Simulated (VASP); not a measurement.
# YbB2 (pbesol) (P6/mmm) in VASP: further runs

Runs on YbB2 (pbesol). Level: PBEsol. Tasks: single point.

All numbers are computed with VASP 6.6.1; they aren't measurements. Logs are shortened: lines on timing, memory, paths and dates and some standing lists are left out, and cuts for length are marked.

## 1. The cell of the first run

It takes space group P6/mmm (No. 191, hexagonal). Conventional cell: a = 3.258 Å, b = 3.258 Å, c = 3.875 Å, α = 90.00°, β = 90.00°, γ = 120.00°. Within 3.6 Å of Yb (site symmetry 6/mmm) lie 12 B at 2.70 Å and 6 Yb at 3.26 Å. Within 2.5 Å of B (site symmetry -6m2) lie 3 B at 1.88 Å.

## 2. Single point, PBEsol (volume scaled by 1.06, then relaxed in part)

INCAR reads:

```
ALGO = Normal ; EDIFF = 1E-7
ENCUT = 520 ; GGA = PS
ISIF = 2 ; ISMEAR = 0
LASPH = True ; LCHARG = False
LREAL = False ; LWAVE = False
NBANDS = 22 ; NELM = 60
PREC = Accurate ; SIGMA = 0.1
```

KPOINTS reads:

```
k-points
0
Gamma
  15 15 12
```

POSCAR reads:

```
YbB2
1.0
    3.2584772483      0.0000000000      0.0000000000
   -1.6292386241      2.8219240747      0.0000000000
    0.0000000000      0.0000000000      3.8747358410
Yb B
1 2
Direct
    0.0000000000      0.0000000000      0.0000000000
    0.3333333333      0.6666666667      0.5000000000
    0.6666666667      0.3333333333      0.5000000000
```

Potentials or basis: VASP PAW PBE potentials, release 64 (Yb, B).

Started as:

```
cat potpaw_PBE.64/Yb/POTCAR potpaw_PBE.64/B/POTCAR > POTCAR
mpirun -np 1 vasp_std > vasp.out
```

OUTCAR:

```text
EDIFF = 1E-7
   ENCUT = 520
   GGA = PS
   ISIF = 2
   ISMEAR = 0
   LASPH = True
   LREAL = False
   NELM = 60
   PREC = Accurate

 ion  position               nearest neighbor table
   1  0.000  0.000  0.000-   2 2.70   3 2.70   2 2.70   3 2.70   2 2.70   2 2.70   3 2.70   3 2.70
                             3 2.70   3 2.70   2 2.70   2 2.70
   2  0.333  0.667  0.500-   3 1.88   3 1.88   3 1.88   1 2.70   1 2.70   1 2.70   1 2.70   1 2.70
                             1 2.70
   3  0.667  0.333  0.500-   2 1.88   2 1.88   2 1.88   1 2.70   1 2.70   1 2.70   1 2.70   1 2.70
                             1 2.70

  LATTYP: Found a hexagonal cell.
 ALAT       =     3.2584772483
 C/A-ratio  =     1.1891247186

  Lattice vectors:

 A1 = (   3.2584772483,   0.0000000000,   0.0000000000)
 A2 = (  -1.6292386241,   2.8219240747,   0.0000000000)
 A3 = (   0.0000000000,   0.0000000000,   3.8747358410)

Analysis of symmetry for initial positions (statically):
=====================================================================
 Subroutine PRICEL returns:
 Original cell was already a primitive cell.

 Routine SETGRP: Setting up the symmetry group for a
 hexagonal supercell.

 Subroutine GETGRP returns: Found 24 space group operations
 (whereof 24 operations were pure point group operations)
 out of a pool of 24 trial point group operations.

The static configuration has the point symmetry D_6h.

Analysis of symmetry for dynamics (positions and initial velocities):
=====================================================================
 Subroutine PRICEL returns:
 Original cell was already a primitive cell.

 Routine SETGRP: Setting up the symmetry group for a
 hexagonal supercell.

 Subroutine GETGRP returns: Found 24 space group operations
 (whereof 24 operations were pure point group operations)
 out of a pool of 24 trial point group operations.

The dynamic configuration has the point symmetry D_6h.

 Subroutine INISYM returns: Found 24 space group operations
 (whereof 24 operations are pure point group operations),
 and found     1 'primitive' translations

----------------------------------------------------------------------------------------

                                     Primitive cell
[... 87 lines left out ...]
   ISPIN  =      1    spin polarized calculation?
   LNONCOLLINEAR =      F non collinear calculations
   LSORBIT =      F    spin-orbit coupling
   LASPH  =      T    aspherical Exc in radial PAW
   ENCUT  =  520.0 eV  38.22 Ry    6.18 a.u.   6.06  6.06  7.20*2*pi/ulx,y,z
   NELM   =     60;   NELMIN=  2; NELMDL= -5     # of ELM steps
   EDIFF  = 0.1E-06   stopping-criterion for ELM
   LREAL  =      F    real-space projection
   EDIFFG = 0.1E-05   stopping-criterion for IOM
   NSW    =      0    number of steps for IOM
   IBRION =     -1    ionic relax: 0-MD 1-quasi-New 2-CG
   NFREE  =      0    steps in history (QN), initial steepest desc. (CG)
   ISIF   =      2    stress and relaxation
   ISYM   =      2    0-nonsym 1-usesym 2-fastsym
   POTIM  = 0.5000    time-step for ionic-motion
   TEBEG  =    0.0;   TEEND  =   0.0 temperature during run
   PSTRESS=    0.0 pullay stress
   NELECT =      30.0000    total number of electrons
   NUPDOWN=      -1.0000    fix difference up-down
   EMIN   =  10.00;   EMAX   =-10.00  energy-range for DOS
   EFERMI =   0.00;   METHOD = LEGACY
   ISMEAR =     0;   SIGMA  =   0.10  broadening in eV -4-tet -1-fermi 0-gaus
   EFERMI_NEDOS =   21; number of points for ismear=-14 and -15
   IALGO  =     38    algorithm
   IMIX   =      4    mixing-type and parameters
     AMIX     =   0.40;   BMIX     =  1.00
     AMIX_MAG =   1.60;   BMIX_MAG =  1.00
  volume/ion in A,a.u.               =      11.88        80.15
  Fermi-wavevector in a.u.,A,eV,Ry     =   1.545899  2.921326 32.515268  2.389805
  Thomas-Fermi vector in A             =   2.651212
   LORBIT       =      0    0 simple, 1 ext, 2 COOP (PROOUT), +10 PAW based schemes
   GGA     = PS    functional components
   LHFCALC =     F    Hartree Fock is set to
   AEXX    =    0.0000 exact exchange contribution
   IVDW    =     0    specifies the selected vdW correction
   LEPSILON=     F    determine dielectric tensor
   LRPA    =     F    only Hartree local field effects (RPA)
 non-spin polarized calculation
 Gauss-broadening in eV      SIGMA  =   0.10
  energy-cutoff  :      520.00
  volume of cell :       35.63
 maximum number of plane-waves:       978
   NGX = 13   NGY = 13   NGZ = 15

 number of electron      29.9999996 magnetization

 Free energy of the ion-electron system (eV)
  ---------------------------------------------------
  ext. energy  EPLUGINS =         0.00000000
  ---------------------------------------------------
  free energy    TOTEN  =       -19.36538060 eV

  energy without entropy =      -19.34803094  energy(sigma->0) =      -19.35670577

 E-fermi :   3.7388     XC(G=0): -12.2142

 val. band max:        3.7354861093   @ k =   0.0667   0.0667   0.0000
 cond. band min:       3.7444940890   @ k =   0.3333   0.1333   0.5000
 fundamental gap:      0.0090079797
 Fermi energy:         3.7387578253

 k-point     1 :       0.0000    0.0000    0.0000
  band No.  band energies     occupation
      1     -47.1487      2.00000
      2     -19.3525      2.00000
      3     -19.0068      2.00000
      4     -19.0068      2.00000
      5      -7.1896      2.00000
      6       2.1322      2.00000
[... 589 lines left out ...]
     21      13.3738      0.00000
     22      15.6753      0.00000

 [... further k-points ...]

------------------------ aborting loop because EDIFF is reached ----------------------------------------

  FORCE on cell =-STRESS in cart. coord.  units (eV):
  Direction    XX          YY          ZZ          XY          YZ          ZX
  --------------------------------------------------------------------------------------
  -------------------------------------------------------------------------------------
  Total       -1.7049422     -1.7049422     -1.7303477     -0.0000000     -0.0000000      0.0000000
  in kB      -76.6687034    -76.6687034    -77.8111520     -0.0000000     -0.0000000      0.0000000
  external PRESSURE =     -77.0495196 kB  Pullay stress =       0.0000000 kB

 VOLUME and BASIS-vectors are now :
 -----------------------------------------------------------------------------
  energy-cutoff  :      520.00
  volume of cell :       35.63
      direct lattice vectors                 reciprocal lattice vectors
     3.258477248  0.000000000  0.000000000     0.306891816  0.177184073  0.000000000
    -1.629238624  2.821924075  0.000000000     0.000000000  0.354368145  0.000000000
     0.000000000  0.000000000  3.874735841     0.000000000  0.000000000  0.258082110

 POSITION                                       TOTAL-FORCE (eV/Angst)
 -----------------------------------------------------------------------------------
      0.00000      0.00000      0.00000        -0.000000      0.000000      0.000000
     -0.00000      1.88128      1.93737        -0.000000      0.000000      0.000000
      1.62924      0.94064      1.93737         0.000000      0.000000      0.000000
 -----------------------------------------------------------------------------------
    total drift:                               -0.000000      0.000000     -0.000000

  FREE ENERGIE OF THE ION-ELECTRON SYSTEM (eV)
  ---------------------------------------------------
  free  energy   TOTEN  =       -19.3653805982 eV

  energy  without entropy=      -19.3480309419  energy(sigma->0) =      -19.35670577
```

Run time: 4.7 min. Hardware: 1 thread of Intel Xeon Platinum 8488C (Sapphire Rapids), shared host; peak memory 0.29 GiB.

Results:

```
Free energy            : -19.3654 eV
Pressure               : -7.7 GPa
Band gap on the k mesh : zero (band 15 reaches 4.73 eV, above the bottom of band 16 at 3.47 eV)
```

Stress tensor (GPa, compression positive):
```
-7.67  0.00  0.00
 0.00 -7.67  0.00
 0.00  0.00 -7.78
```

Levels at points of the mesh, in eV from the Fermi level:
```
           k point  band 12  band 13  band 14  band 15  band 16  band 17  band 18  band 19
(0.00, 0.00, 0.00)    -0.36    -0.31    -0.30    -0.30     0.04     6.30     6.35     6.35
(0.00, 0.00, 0.50)    -0.29    -0.29     0.99     0.99     3.58     3.58     3.87     4.04
```

Caveat: the PAW data sets were made with another functional, which shifts forces and pressure a little; spin-orbit coupling is left out, which moves the levels of the heavy elements; without U or exact exchange the f levels are misplaced, which can shift volumes.

## 3. Single point, PBEsol (volume scaled by 1.09, then relaxed in part)

INCAR reads:

```
SYSTEM = YbB2
  PREC = Accurate
  ENCUT = 520
  EDIFF = 1E-6
  ISMEAR = 0
  SIGMA = 0.1
  LREAL = .False.
  LASPH = .True.
  NELM = 60
  ALGO = Normal
  ISIF = 2
  LWAVE = .False.
  LCHARG = .True.
  GGA = PS
  LELF = .True.
  LVHAR = .True.
  NBANDS = 22
```

KPOINTS reads:

```
Automatic mesh
0
Gamma
  15 15 12
  0 0 0
```

POSCAR reads:

```
YbB2
1.0
    3.2861281002      0.0000000000      0.0000000000
   -1.6430640501      2.8458704149      0.0000000000
    0.0000000000      0.0000000000      3.9176275061
Yb B
1 2
Direct
    0.0000000000      0.0000000000      0.0000000000
    0.3333333333      0.6666666667      0.5000000000
    0.6666666667      0.3333333333      0.5000000000
```

Potentials or basis: VASP PAW PBE potentials, release 64 (Yb, B).

Started as:

```
cat potpaw_PBE.64/Yb/POTCAR potpaw_PBE.64/B/POTCAR > POTCAR
mpirun -np 1 vasp_std > vasp.out
```

Run time: 4.3 min. Hardware: 1 thread of Intel Xeon Platinum 8488C (Sapphire Rapids), shared host; peak memory 0.28 GiB.

Results (log left out):

* Free energy: -19.3068 eV
* Pressure: -12.1 GPa
* Band gap on the k mesh: zero (band 15 reaches 4.56 eV, above the bottom of band 16 at 3.33 eV)

Stress tensor (GPa, compression positive):
```
-11.99   0.00   0.00
  0.00 -11.99   0.00
  0.00   0.00 -12.21
```

Levels at points of the mesh, in eV from the Fermi level:
| k point | band 11 | band 12 | band 13 | band 14 | band 15 | band 16 | band 17 | band 18 | band 19 | band 20 |
| --- | --- | --- | --- | --- | --- | --- | --- | --- | --- | --- |
| (0.00, 0.00, 0.00) | -0.34 | -0.34 | -0.30 | -0.27 | -0.27 | 0.02 | 6.08 | 6.22 | 6.22 | 6.56 |
| (0.00, 0.00, 0.50) | -0.30 | -0.28 | -0.28 | 0.96 | 0.96 | 3.57 | 3.57 | 3.79 | 4.01 | 4.01 |

Caveat: the PAW data sets were made with another functional, which shifts forces and pressure a little; spin-orbit coupling is left out, which moves the levels of the heavy elements; without U or exact exchange the f levels are misplaced, which can shift volumes. Spin polarisation is off, so any magnetic state and its effect on volume and gap are missing.
